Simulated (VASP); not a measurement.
PNF2:

```xyz
8
Lattice="4.3450 -2.6900 0.0000 4.3450 2.6900 0.0000 0.0000 0.0000 4.8600" Properties=species:S:1:pos:R:3 pbc="T T T"
P     4.3450   -1.9960    2.4300
P     4.3450    1.9960    0.0000
F     5.4312   -1.0814    2.0995
F     3.2587    1.0814    4.5295
F     3.2587   -1.0814    2.0995
F     5.4312    1.0814    4.5295
N     4.3450    2.2327    1.4434
N     4.3450   -2.2327    3.8734
```

```yaml
Program: VASP 6.6.1
Task: single point
Functional: PBE
Potentials_or_basis: VASP PAW PBE potentials, release 64 (P, F, N)
Cutoff: 520 eV
k_mesh: 6 × 6 × 6
Occupations: fermi-dirac, width 0.05 eV
Spin: no spin polarisation
```

On this cell: pressure 28.3 GPa; largest force 5.691 eV/Å; band gap on the k mesh 6.30 eV, direct.

The same run follows on a disturbed copy (atoms moved at random, drawn with an rms of 0.05 Å):

```
P F N
1.0
     4.34500   -2.69000    0.00000
     4.34500    2.69000    0.00000
     0.00000    0.00000    4.86000
P F N
2 4 2
Direct
  0.86328 0.13860 0.50351
  0.13826 0.86724 0.99825
  0.81967 0.42000 0.43306
  0.17504 0.57660 0.92823
  0.57053 0.18534 0.42629
  0.41769 0.82859 0.92761
  0.07965 0.92025 0.28791
  0.92166 0.07405 0.80109
```

Question: What does the disturbed cell give?

Answer: The energy moves by +132.8 meV/atom; pressure 33.7 GPa; largest force 10.106 eV/Å; band gap on the k mesh 5.91 eV, direct.

Forces in eV/Å, atoms in the order of the input:
```
P   -2.869 -7.186 -0.714
P   -2.940  3.936 -0.322
F    8.064  5.624 -1.791
F   -5.040 -3.739 -1.188
F   -5.108  3.157 -0.911
F    7.892 -5.942 -2.135
N    0.040  1.005  7.048
N   -0.040  3.145  0.014
```

Stress tensor (GPa, compression positive):
```
39.30  0.21 -2.70
 0.21 32.05 -3.41
-2.70 -3.41 29.72
```

Caveats: the pressure on the cell as given is tens of GPa (some runs); forces of over 1 eV/Å show positions far from the minimum, so gaps and moduli don't describe the material at rest (some runs).

A k mesh can miss the band edges.

Cost: of two timed runs behind this (PBE single point; inputs of 8 atoms), the shorter took 1.7 min of wall time and the longer 3.7 min, on one MPI rank of AMD EPYC 9R45 (Zen 5). Launch command: `mpirun -np 1 vasp_std > vasp.out`. The hosts were shared with other jobs.
